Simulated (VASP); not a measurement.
# LaAg (Pm-3m) in VASP: further runs

Runs on LaAg. Level: PBEsol. Tasks: single point.

All numbers are computed with VASP 6.6.1; they aren't measurements. Logs are shortened: lines on timing, memory, paths and dates and some standing lists are left out, and cuts for length are marked.

**1. The cell of the first run**

Symmetry: Pm-3m, No. 221, cubic system. The conventional cell has a = 3.423 Å, b = 3.423 Å, c = 3.423 Å, α = 90.00°, β = 90.00°, γ = 90.00°. La (site symmetry m-3m) has 8 Ag at 2.96 Å and 6 La at 3.42 Å within 3.9 Å. Ag (site symmetry m-3m) has 8 La at 2.96 Å and 6 Ag at 3.42 Å within 3.9 Å.

**2. Single point, PBEsol**

INCAR

```
SYSTEM = LaAg
PREC = Accurate
ENCUT = 500
EDIFF = 1E-6
ISMEAR = 0
SIGMA = 0.05
LREAL = .False.
LASPH = .True.
NELM = 200
ALGO = Normal
ISIF = 2
LWAVE = .False.
LCHARG = .False.
GGA = PS
NBANDS = 18
GGA_COMPAT = .False.
LMAXMIX = 6
```

KPOINTS

```
regular mesh
0
Gamma
  5 5 5
  0 0 0
```

POSCAR

```
LaAg
1.0
    3.4231081500      0.0000000000      0.0000000000
    0.0000000000      3.4231081500      0.0000000000
    0.0000000000      0.0000000000      3.4231081500
La Ag
1 1
Direct
    0.5000000000      0.5000000000      0.5000000000
    0.0000000000      0.0000000000      0.0000000000
```

Potentials or basis: VASP PAW PBE potentials, release 64 (La, Ag).

Launch:

```console
$ cat potpaw_PBE.64/La/POTCAR potpaw_PBE.64/Ag/POTCAR > POTCAR
$ mpirun -np 1 vasp_std > vasp.out
```

OUTCAR:

```text
SYSTEM = LaAg
   PREC = Accurate
   ENCUT = 500
   EDIFF = 1E-6
   ISMEAR = 0
   LREAL = .False.
   LASPH = .True.
   NELM = 200
   ISIF = 2
   GGA = PS

 ion  position               nearest neighbor table
   1  0.500  0.500  0.500-   2 2.96   2 2.96   2 2.96   2 2.96   2 2.96   2 2.96   2 2.96   2 2.96

   2  0.000  0.000  0.000-   1 2.96   1 2.96   1 2.96   1 2.96   1 2.96   1 2.96   1 2.96   1 2.96

  LATTYP: Found a simple cubic cell.
 ALAT       =     3.4231081500

  Lattice vectors:

 A1 = (   3.4231081500,   0.0000000000,   0.0000000000)
 A2 = (   0.0000000000,   3.4231081500,   0.0000000000)
 A3 = (   0.0000000000,   0.0000000000,   3.4231081500)

Analysis of symmetry for initial positions (statically):
=====================================================================
 Subroutine PRICEL returns:
 Original cell was already a primitive cell.

 Routine SETGRP: Setting up the symmetry group for a
 simple cubic supercell.

 Subroutine GETGRP returns: Found 48 space group operations
 (whereof 48 operations were pure point group operations)
 out of a pool of 48 trial point group operations.

The static configuration has the point symmetry O_h .

Analysis of symmetry for dynamics (positions and initial velocities):
=====================================================================
 Subroutine PRICEL returns:
 Original cell was already a primitive cell.

 Routine SETGRP: Setting up the symmetry group for a
 simple cubic supercell.

 Subroutine GETGRP returns: Found 48 space group operations
 (whereof 48 operations were pure point group operations)
 out of a pool of 48 trial point group operations.

The dynamic configuration has the point symmetry O_h .

 Subroutine INISYM returns: Found 48 space group operations
 (whereof 48 operations are pure point group operations),
 and found     1 'primitive' translations

----------------------------------------------------------------------------------------

                                     Primitive cell

  volume of cell :      40.1108

  direct lattice vectors                    reciprocal lattice vectors
     3.423108150  0.000000000  0.000000000     0.292132166  0.000000000  0.000000000
     0.000000000  3.423108150  0.000000000     0.000000000  0.292132166  0.000000000
     0.000000000  0.000000000  3.423108150     0.000000000  0.000000000  0.292132166

  length of vectors
     3.423108150  3.423108150  3.423108150     0.292132166  0.292132166  0.292132166

  position of ions in fractional coordinates (direct lattice)
     0.500000000  0.500000000  0.500000000
     0.000000000  0.000000000  0.000000000

  ion indices of the primitive-cell ions
   primitive index   ion index
                 1           1
                 2           2

----------------------------------------------------------------------------------------

 KPOINTS: regular mesh

Automatic generation of k-mesh.
 Grid dimensions read from file:
 generate k-points for:    5    5    5

 Generating k-lattice:

  Cartesian coordinates                     Fractional coordinates (reciprocal lattice)
     0.058426433  0.000000000  0.000000000     0.200000000  0.000000000  0.000000000
     0.000000000  0.058426433  0.000000000     0.000000000  0.200000000  0.000000000
     0.000000000  0.000000000  0.058426433     0.000000000  0.000000000  0.200000000

  Length of vectors
     0.058426433  0.058426433  0.058426433

  Shift w.r.t. Gamma in fractional coordinates (k-lattice)
     0.000000000  0.000000000  0.000000000

 Subroutine IBZKPT returns following result:
 ===========================================

 Found     10 irreducible k-points:

 Following reciprocal coordinates:
            Coordinates               Weight
  0.000000  0.000000  0.000000      1.000000
  0.200000  0.000000  0.000000      6.000000
  0.400000  0.000000  0.000000      6.000000
  0.200000  0.200000  0.000000     12.000000
  0.400000  0.200000  0.000000     24.000000
  0.400000  0.400000  0.000000     12.000000
  0.200000  0.200000  0.200000      8.000000
  0.400000  0.200000  0.200000     24.000000
  0.400000  0.400000  0.200000     24.000000
  0.400000  0.400000  0.400000      8.000000
   k-points           NKPTS =     10   k-points in BZ     NKDIM =     10   number of bands    NBANDS=     18
   number of dos      NEDOS =    301   number of ions     NIONS =      2
   total plane-waves  NPLWV =  21952
   dimension x,y,z NGX =    28 NGY =   28 NGZ =   28
   dimension x,y,z NGXF=    56 NGYF=   56 NGZF=   56
   ions per type =               1   1
   NGX,Y,Z   is equivalent  to a cutoff of  13.60, 13.60, 13.60 a.u.
   NGXF,Y,Z  is equivalent  to a cutoff of  27.20, 27.20, 27.20 a.u.
 SYSTEM =  LaAg
   PREC   = accura    normal or accurate (medium, high low for compatibility)
   ISTART =      0    job   : 0-new  1-cont  2-samecut
   ICHARG =      2    charge: 1-file 2-atom 10-const
   ISPIN  =      1    spin polarized calculation?
   LNONCOLLINEAR =      F non collinear calculations
   LSORBIT =      F    spin-orbit coupling
   LASPH  =      T    aspherical Exc in radial PAW
   ENCUT  =  500.0 eV  36.75 Ry    6.06 a.u.   6.24  6.24  6.24*2*pi/ulx,y,z
   NELM   =    200;   NELMIN=  2; NELMDL= -5     # of ELM steps
   EDIFF  = 0.1E-05   stopping-criterion for ELM
   LREAL  =      F    real-space projection
   EDIFFG = 0.1E-04   stopping-criterion for IOM
   NSW    =      0    number of steps for IOM
   IBRION =     -1    ionic relax: 0-MD 1-quasi-New 2-CG
   NFREE  =      0    steps in history (QN), initial steepest desc. (CG)
   ISIF   =      2    stress and relaxation
   ISYM   =      2    0-nonsym 1-usesym 2-fastsym
   POTIM  = 0.5000    time-step for ionic-motion
   TEBEG  =    0.0;   TEEND  =   0.0 temperature during run
   PSTRESS=    0.0 pullay stress
   NELECT =      22.0000    total number of electrons
   NUPDOWN=      -1.0000    fix difference up-down
   EMIN   =  10.00;   EMAX   =-10.00  energy-range for DOS
   EFERMI =   0.00;   METHOD = LEGACY
   ISMEAR =     0;   SIGMA  =   0.05  broadening in eV -4-tet -1-fermi 0-gaus
   EFERMI_NEDOS =   21; number of points for ismear=-14 and -15
   IALGO  =     38    algorithm
   IMIX   =      4    mixing-type and parameters
     AMIX     =   0.40;   BMIX     =  1.00
     AMIX_MAG =   1.60;   BMIX_MAG =  1.00
  volume/ion in A,a.u.               =      20.06       135.34
  Fermi-wavevector in a.u.,A,eV,Ry     =   1.340073  2.532371 24.433281  1.795795
  Thomas-Fermi vector in A             =   2.468415
   LORBIT       =      0    0 simple, 1 ext, 2 COOP (PROOUT), +10 PAW based schemes
   GGA     = PS    functional components
   LHFCALC =     F    Hartree Fock is set to
   AEXX    =    0.0000 exact exchange contribution
   IVDW    =     0    specifies the selected vdW correction
   LEPSILON=     F    determine dielectric tensor
   LRPA    =     F    only Hartree local field effects (RPA)
 non-spin polarized calculation
 Gauss-broadening in eV      SIGMA  =   0.05
  energy-cutoff  :      500.00
  volume of cell :       40.11
 maximum number of plane-waves:      1029
 NGX is ok and might be reduce to    28
   NGX = 13   NGY = 13   NGZ = 13

 number of electron      22.0000006 magnetization

 Free energy of the ion-electron system (eV)
  ---------------------------------------------------
  ext. energy  EPLUGINS =         0.00000000
  ---------------------------------------------------
  free energy    TOTEN  =        -8.15377841 eV

  energy without entropy =       -8.14985536  energy(sigma->0) =       -8.15181688

 E-fermi :  11.8418     XC(G=0): -12.0786

 val. band max:       11.8129263874   @ k =   0.4000   0.4000   0.2000
 cond. band min:      12.0141195706   @ k =   0.4000   0.2000   0.2000
 fundamental gap:      0.2011931832
 Fermi energy:        11.8417630322

 k-point     1 :       0.0000    0.0000    0.0000
  band No.  band energies     occupation
      1     -20.7698      2.00000
      2      -3.8242      2.00000
      3      -3.8242      2.00000
      4      -3.8242      2.00000
      5       5.0237      2.00000
      6       5.0237      2.00000
[... 10 lines left out ...]
     17      14.3009      0.00000
     18      14.3009      0.00000

 k-point     2 :       0.2000    0.0000    0.0000
  band No.  band energies     occupation
      1     -20.6987      2.00000
      2      -4.5665      2.00000
      3      -3.7899      2.00000
      4      -3.7899      2.00000
      5       5.1645      2.00000
      6       5.5073      2.00000
[... 10 lines left out ...]
     17      14.3661      0.00000
     18      14.3663      0.00000

 k-point     3 :       0.4000    0.0000    0.0000
  band No.  band energies     occupation
      1     -20.5795      2.00000
      2      -5.5610      2.00000
      3      -3.7343      2.00000
      4      -3.7343      2.00000
      5       5.4176      2.00000
      6       6.3042      2.00000
[... 10 lines left out ...]
     17      14.5504      0.00000
     18      14.5508      0.00000

 k-point     4 :       0.2000    0.2000    0.0000
  band No.  band energies     occupation
      1     -20.6309      2.00000
      2      -4.5604      2.00000
      3      -4.4013      2.00000
      4      -3.7371      2.00000
      5       5.3846      2.00000
      6       5.7699      2.00000
[... 10 lines left out ...]
     17      14.4372      0.00000
     18      14.5334      0.00000

 k-point     5 :       0.4000    0.2000    0.0000
  band No.  band energies     occupation
      1     -20.5176      2.00000
      2      -5.4273      2.00000
      3      -4.3382      2.00000
      4      -3.6500      2.00000
      5       5.4950      2.00000
      6       5.9811      2.00000
[... 10 lines left out ...]
     17      14.6311      0.00000
     18      14.8545      0.00000

 k-point     6 :       0.4000    0.4000    0.0000
  band No.  band energies     occupation
      1     -20.4142      2.00000
      2      -5.2184      2.00000
      3      -5.1654      2.00000
      4      -3.5075      2.00000
      5       5.2583      2.00000
      6       5.6190      2.00000
[... 10 lines left out ...]
     17      14.8315      0.00000
     18      14.9731      0.00000

 k-point     7 :       0.2000    0.2000    0.2000
  band No.  band energies     occupation
      1     -20.5650      2.00000
      2      -4.4903      2.00000
      3      -4.3582      2.00000
      4      -4.3582      2.00000
      5       5.7300      2.00000
      6       5.7300      2.00000
[... 10 lines left out ...]
     17      14.7068      0.00000
     18      14.7238      0.00000

 k-point     8 :       0.4000    0.2000    0.2000
  band No.  band energies     occupation
      1     -20.4549      2.00000
      2      -5.3195      2.00000
      3      -4.2875      2.00000
      4      -4.2516      2.00000
      5       5.7458      2.00000
      6       5.7810      2.00000
[... 10 lines left out ...]
     17      14.5865      0.00000
     18      14.7325      0.00000

 k-point     9 :       0.4000    0.4000    0.2000
  band No.  band energies     occupation
      1     -20.3502      2.00000
      2      -5.1512      2.00000
      3      -5.1219      2.00000
      4      -4.1529      2.00000
      5       5.6386      2.00000
      6       5.7894      2.00000
[... 10 lines left out ...]
     17      14.7312      0.00000
     18      14.8315      0.00000

 k-point    10 :       0.4000    0.4000    0.4000
  band No.  band energies     occupation
      1     -20.2433      2.00000
      2      -5.0506      2.00000
      3      -5.0506      2.00000
      4      -5.0340      2.00000
      5       5.9983      2.00000
      6       6.3210      2.00000
[... 10 lines left out ...]
     17      14.7680      0.00000
     18      14.8402      0.00000

------------------------ aborting loop because EDIFF is reached ----------------------------------------

  FORCE on cell =-STRESS in cart. coord.  units (eV):
  Direction    XX          YY          ZZ          XY          YZ          ZX
  --------------------------------------------------------------------------------------
  -------------------------------------------------------------------------------------
  Total        7.5147713      7.5147713      7.5147713     -0.0000000     -0.0000000      0.0000000
  in kB      300.1680676    300.1680676    300.1680676     -0.0000000     -0.0000000      0.0000000
  external PRESSURE =     300.1680676 kB  Pullay stress =       0.0000000 kB

 VOLUME and BASIS-vectors are now :
 -----------------------------------------------------------------------------
  energy-cutoff  :      500.00
  volume of cell :       40.11
      direct lattice vectors                 reciprocal lattice vectors
     3.423108150  0.000000000  0.000000000     0.292132166  0.000000000  0.000000000
     0.000000000  3.423108150  0.000000000     0.000000000  0.292132166  0.000000000
     0.000000000  0.000000000  3.423108150     0.000000000  0.000000000  0.292132166

 POSITION                                       TOTAL-FORCE (eV/Angst)
 -----------------------------------------------------------------------------------
      1.71155      1.71155      1.71155         0.000000      0.000000      0.000000
      0.00000      0.00000      0.00000         0.000000      0.000000      0.000000
 -----------------------------------------------------------------------------------
    total drift:                               -0.000000      0.000000      0.000000

  FREE ENERGIE OF THE ION-ELECTRON SYSTEM (eV)
  ---------------------------------------------------
  free  energy   TOTEN  =        -8.1537784057 eV

  energy  without entropy=       -8.1498553616  energy(sigma->0) =       -8.15181688
```

It took 12 s on 1 thread of Intel Xeon Platinum 8559C (Emerald Rapids), shared host; peak memory 0.16 GiB.

What came out:

```
Free energy            : -8.1538 eV
Pressure               : 30.0 GPa
Band gap on the k mesh : zero (band 11 reaches 12.79 eV, above the bottom of band 12 at 9.93 eV)
```

Caveat: the k points lie up to 0.37 Å⁻¹ apart; the PAW data sets were made with another functional, which shifts forces and pressure a little; spin-orbit coupling is left out, which moves the levels of the heavy elements.

**3. Single point, PBEsol**

This run uses another cell than the first one, of 21.39 Å³/atom, 1.067 times its volume.

INCAR

```
SYSTEM = LaAg
PREC = Accurate
ENCUT = 500
EDIFF = 1E-6
ISMEAR = 0
SIGMA = 0.05
LREAL = .FALSE.
LASPH = .TRUE.
NELM = 200
ALGO = Normal
ISIF = 2
LWAVE = .FALSE.
LCHARG = .FALSE.
GGA = PS
NBANDS = 18
GGA_COMPAT = .FALSE.
LMAXMIX = 6
```

KPOINTS

```
Automatic mesh
0
G
  5 5 5
  0 0 0
```

POSCAR

```
LaAg
1.0
    3.4973857890      0.0000000000      0.0000000000
    0.0000000000      3.4973857890      0.0000000000
    0.0000000000      0.0000000000      3.4973857890
La Ag
1 1
Direct
    0.5000000000      0.5000000000      0.5000000000
    0.0000000000      0.0000000000      0.0000000000
```

Potentials or basis: VASP PAW PBE potentials, release 64 (La, Ag).

Launch:

```console
$ cat potpaw_PBE.64/La/POTCAR potpaw_PBE.64/Ag/POTCAR > POTCAR
$ mpirun -np 1 vasp_std > vasp.out
```

Run time: 14 s. Hardware: 1 thread of Intel Xeon Platinum 8559C (Emerald Rapids), shared host; peak memory 0.16 GiB.

Results (log left out):

| Quantity | Value |
| --- | --- |
| Free energy | -8.5657 eV |
| Pressure | 20.0 GPa |
| Band gap on the k mesh | zero (band 11 reaches 11.80 eV, above the bottom of band 12 at 9.19 eV) |

Levels at points of the mesh, in eV from the Fermi level:
```csv
k point,band 8,band 9,band 10,band 11,band 12,band 13,band 14,band 15
"(0.00, 0.00, 0.00)",-5.36,-5.36,-5.36,0.20,0.20,2.27,2.27,2.27
```

Caveat: the PAW data sets were made with another functional, which shifts forces and pressure a little; spin-orbit coupling is left out, which moves the levels of the heavy elements.
